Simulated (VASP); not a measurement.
# LuHg in VASP: a series of runs, part 2 of 2

VASP 6.6.1. The steps go on from the part before.

## 3. Electric field gradients, LDA (23.70 Å³/atom)

This run uses another cell than the first one, of 23.70 Å³/atom.

Input file INCAR:

```
  ALGO = Normal
  EDIFF = 1E-8
  ENCUT = 520
  GGA = CA
  ISIF = 2
  ISMEAR = -1
  LASPH = T
  LCHARG = F
  LEFG = T
  LREAL = F
  LWAVE = F
  NBANDS = 26
  NELM = 80
  PREC = Accurate
  SIGMA = 0.05
```

Input file KPOINTS:

```
k-points
0
Gamma
  10 10 10
```

Input file POSCAR:

```
LuHg
1.0
    3.6189834767      0.0000000000      0.0000000000
    0.0000000000      3.6189834767      0.0000000000
    0.0000000000      0.0000000000      3.6189834767
Lu Hg
1 1
Direct
    0.5000000000      0.5000000000      0.5000000000
    0.0000000000      0.0000000000      0.0000000000
```

Potentials or basis: VASP PAW PBE potentials, release 64 (Lu, Hg).

Started as:

```console
> cat potpaw_PBE.64/Lu/POTCAR potpaw_PBE.64/Hg/POTCAR > POTCAR
> mpirun -np 1 vasp_std > vasp.out
```

OUTCAR:

```text
EDIFF = 1E-8
   ENCUT = 520
   GGA = CA
   ISIF = 2
   ISMEAR = -1
   LASPH = T
   LREAL = F
   NELM = 80
   PREC = Accurate

 ion  position               nearest neighbor table
   1  0.500  0.500  0.500-   2 3.13   2 3.13   2 3.13   2 3.13   2 3.13   2 3.13   2 3.13   2 3.13

   2  0.000  0.000  0.000-   1 3.13   1 3.13   1 3.13   1 3.13   1 3.13   1 3.13   1 3.13   1 3.13

  LATTYP: Found a simple cubic cell.
 ALAT       =     3.6189834767

  Lattice vectors:

 A1 = (   3.6189834767,   0.0000000000,   0.0000000000)
 A2 = (   0.0000000000,   3.6189834767,   0.0000000000)
 A3 = (   0.0000000000,   0.0000000000,   3.6189834767)

Analysis of symmetry for initial positions (statically):
=====================================================================
 Subroutine PRICEL returns:
 Original cell was already a primitive cell.

 Routine SETGRP: Setting up the symmetry group for a
 simple cubic supercell.

 Subroutine GETGRP returns: Found 48 space group operations
 (whereof 48 operations were pure point group operations)
 out of a pool of 48 trial point group operations.

The static configuration has the point symmetry O_h .

Analysis of symmetry for dynamics (positions and initial velocities):
=====================================================================
 Subroutine PRICEL returns:
 Original cell was already a primitive cell.

 Routine SETGRP: Setting up the symmetry group for a
 simple cubic supercell.

 Subroutine GETGRP returns: Found 48 space group operations
 (whereof 48 operations were pure point group operations)
 out of a pool of 48 trial point group operations.

The dynamic configuration has the point symmetry O_h .

 Subroutine INISYM returns: Found 48 space group operations
 (whereof 48 operations are pure point group operations),
 and found     1 'primitive' translations

----------------------------------------------------------------------------------------

                                     Primitive cell

  volume of cell :      47.3980

  direct lattice vectors                    reciprocal lattice vectors
     3.618983477  0.000000000  0.000000000     0.276320687  0.000000000  0.000000000
     0.000000000  3.618983477  0.000000000     0.000000000  0.276320687  0.000000000
     0.000000000  0.000000000  3.618983477     0.000000000  0.000000000  0.276320687

  length of vectors
     3.618983477  3.618983477  3.618983477     0.276320687  0.276320687  0.276320687

  position of ions in fractional coordinates (direct lattice)
     0.500000000  0.500000000  0.500000000
     0.000000000  0.000000000  0.000000000

  ion indices of the primitive-cell ions
   primitive index   ion index
                 1           1
                 2           2

----------------------------------------------------------------------------------------

 KPOINTS: k-points

Automatic generation of k-mesh.
 Grid dimensions read from file:
 generate k-points for:   10   10   10
[... 69 lines left out ...]
   NFREE  =      0    steps in history (QN), initial steepest desc. (CG)
   ISIF   =      2    stress and relaxation
   ISYM   =      2    0-nonsym 1-usesym 2-fastsym
   POTIM  = 0.5000    time-step for ionic-motion
   TEBEG  =    0.0;   TEEND  =   0.0 temperature during run
   PSTRESS=    0.0 pullay stress
   NELECT =      37.0000    total number of electrons
   NUPDOWN=      -1.0000    fix difference up-down
   EMIN   =  10.00;   EMAX   =-10.00  energy-range for DOS
   EFERMI =   0.00;   METHOD = LEGACY
   ISMEAR =    -1;   SIGMA  =   0.05  broadening in eV -4-tet -1-fermi 0-gaus
   EFERMI_NEDOS =   21; number of points for ismear=-14 and -15
   IALGO  =     38    algorithm
   IMIX   =      4    mixing-type and parameters
     AMIX     =   0.40;   BMIX     =  1.00
     AMIX_MAG =   1.60;   BMIX_MAG =  1.00
  volume/ion in A,a.u.               =      23.70       159.93
  Fermi-wavevector in a.u.,A,eV,Ry     =   1.507378  2.848531 30.914996  2.272188
  Thomas-Fermi vector in A             =   2.617972
   LORBIT       =      0    0 simple, 1 ext, 2 COOP (PROOUT), +10 PAW based schemes
   GGA     = CA    functional components
   LHFCALC =     F    Hartree Fock is set to
   AEXX    =    0.0000 exact exchange contribution
   IVDW    =     0    specifies the selected vdW correction
   LEPSILON=     F    determine dielectric tensor
   LRPA    =     F    only Hartree local field effects (RPA)
 non-spin polarized calculation
  energy-cutoff  :      520.00
  volume of cell :       47.40
 maximum number of plane-waves:      1328
 NGX is ok and might be reduce to    28
   NGX = 13   NGY = 13   NGZ = 13

 number of electron      37.0000000 magnetization

 Free energy of the ion-electron system (eV)
  ---------------------------------------------------
  ext. energy  EPLUGINS =         0.00000000
  ---------------------------------------------------
  free energy    TOTEN  =        -7.28702442 eV

  energy without entropy =       -7.27546890  energy(sigma->0) =       -7.28124666

 E-fermi :   3.2790     XC(G=0): -11.6440

 val. band max:        3.1584388432   @ k =   0.5000   0.3000   0.1000
 cond. band min:       3.2908510237   @ k =   0.2000   0.2000   0.0000
 fundamental gap:      0.1324121805
 Fermi energy:         3.2789766527

 k-point     1 :       0.0000    0.0000    0.0000
  band No.  band energies     occupation
      1     -53.3397      2.00000
      2     -24.1153      2.00000
      3     -24.1153      2.00000
      4     -24.1153      2.00000
      5      -5.4891      2.00000
      6      -4.6875      2.00000
[... 685 lines left out ...]
     25      11.4964      0.00000
     26      14.1536      0.00000

 [... further k-points ...]

------------------------ aborting loop because EDIFF is reached ----------------------------------------

  FORCE on cell =-STRESS in cart. coord.  units (eV):
  Direction    XX          YY          ZZ          XY          YZ          ZX
  --------------------------------------------------------------------------------------
  -------------------------------------------------------------------------------------
  Total       -1.2835373     -1.2835373     -1.2835373      0.0000000      0.0000000     -0.0000000
  in kB      -43.3869662    -43.3869662    -43.3869662      0.0000000      0.0000000     -0.0000000
  external PRESSURE =     -43.3869662 kB  Pullay stress =       0.0000000 kB

 VOLUME and BASIS-vectors are now :
 -----------------------------------------------------------------------------
  energy-cutoff  :      520.00
  volume of cell :       47.40
      direct lattice vectors                 reciprocal lattice vectors
     3.618983477  0.000000000  0.000000000     0.276320687  0.000000000  0.000000000
     0.000000000  3.618983477  0.000000000     0.000000000  0.276320687  0.000000000
     0.000000000  0.000000000  3.618983477     0.000000000  0.000000000  0.276320687

 POSITION                                       TOTAL-FORCE (eV/Angst)
 -----------------------------------------------------------------------------------
      1.80949      1.80949      1.80949         0.000000      0.000000      0.000000
      0.00000      0.00000      0.00000         0.000000      0.000000      0.000000
 -----------------------------------------------------------------------------------
    total drift:                                0.000000      0.000000      0.000000

  FREE ENERGIE OF THE ION-ELECTRON SYSTEM (eV)
  ---------------------------------------------------
  free  energy   TOTEN  =        -7.2870244242 eV

  energy  without entropy=       -7.2754688998  energy(sigma->0) =       -7.28124666

 Electric field gradients (V/A^2)
---------------------------------------------------------------------
 ion       V_xx      V_yy      V_zz      V_xy      V_xz      V_yz
---------------------------------------------------------------------
   1      -0.000    -0.000    -0.000    -0.000    -0.000    -0.000
   2      -0.000    -0.000     0.000    -0.000     0.000     0.000
---------------------------------------------------------------------

 Electric field gradients after diagonalization (V/A^2)
 (convention: |V_zz| > |V_xx| > |V_yy|)
----------------------------------------------------------------------
 ion       V_xx      V_yy      V_zz     asymmetry (V_yy - V_xx)/ V_zz
----------------------------------------------------------------------
   1      -0.000    -0.000    -0.000      -0.595
   2      -0.000     0.000    -0.000      -1.219
----------------------------------------------------------------------

           NMR quadrupolar parameters

 Cq : quadrupolar parameter    Cq=e*Q*V_zz/h
 eta: asymmetry parameters     (V_yy - V_xx)/ V_zz
 Q  : nuclear electric quadrupole moment in mb (millibarn)
----------------------------------------------------------------------
 ion       Cq(MHz)       eta       Q (mb)
----------------------------------------------------------------------
   1      -0.000      -0.595       1.000
   2      -0.000      -1.219       1.000
----------------------------------------------------------------------
```

OSZICAR:

```text
N       E                     dE             d eps       ncg     rms          rms(c)
DAV:   1     0.215348341876E+03    0.21535E+03   -0.15837E+04  3964   0.454E+03
DAV:   2     0.116993487250E+02   -0.20365E+03   -0.19556E+03  3202   0.519E+02
DAV:   3    -0.701492314320E+01   -0.18714E+02   -0.18394E+02  3816   0.108E+02
DAV:   4    -0.781867132575E+01   -0.80375E+00   -0.79650E+00  3978   0.169E+01
DAV:   5    -0.784152094244E+01   -0.22850E-01   -0.22811E-01  3698   0.269E+00    0.621E+00
DAV:   6    -0.733638091283E+01    0.50514E+00   -0.13893E+00  3756   0.121E+01    0.332E+00
DAV:   7    -0.729978676126E+01    0.36594E-01   -0.12006E-01  3980   0.427E+00    0.163E+00
DAV:   8    -0.728707976583E+01    0.12707E-01   -0.24116E-02  4298   0.128E+00    0.141E-01
DAV:   9    -0.728699827293E+01    0.81493E-04   -0.12867E-03  4160   0.625E-01    0.913E-02
DAV:  10    -0.728702374173E+01   -0.25469E-04   -0.13235E-04  4200   0.110E-01    0.234E-02
DAV:  11    -0.728702462688E+01   -0.88515E-06   -0.15805E-05  3378   0.302E-02    0.517E-03
DAV:  12    -0.728702440749E+01    0.21939E-06   -0.85728E-07  4024   0.152E-02    0.228E-03
DAV:  13    -0.728702442270E+01   -0.15207E-07   -0.21569E-07  4724   0.711E-03    0.579E-04
DAV:  14    -0.728702442421E+01   -0.15061E-08   -0.88744E-09  2236   0.856E-04
   1 F= -.72870244E+01 E0= -.72812467E+01  d E =-.115555E-01
```

Wall time 89 s (1 thread of AMD EPYC 7R13, shared host); peak memory 0.18 GiB.

Results:

```
Free energy                             : -7.2870 eV
Pressure                                : -4.3 GPa
Band gap on the k mesh                  : zero (an odd number of electrons rules out a gap without spin polarisation)
Largest electric field gradient by atom : under 0.05 V/Å² on every atom
```

Caveat: the cell stands under tension; the PAW data sets were made with another functional, which shifts forces and pressure a little; spin-orbit coupling is left out, which moves the levels of the heavy elements.

The gap in the log of VASP goes by the Fermi energy; the results here count the filled bands.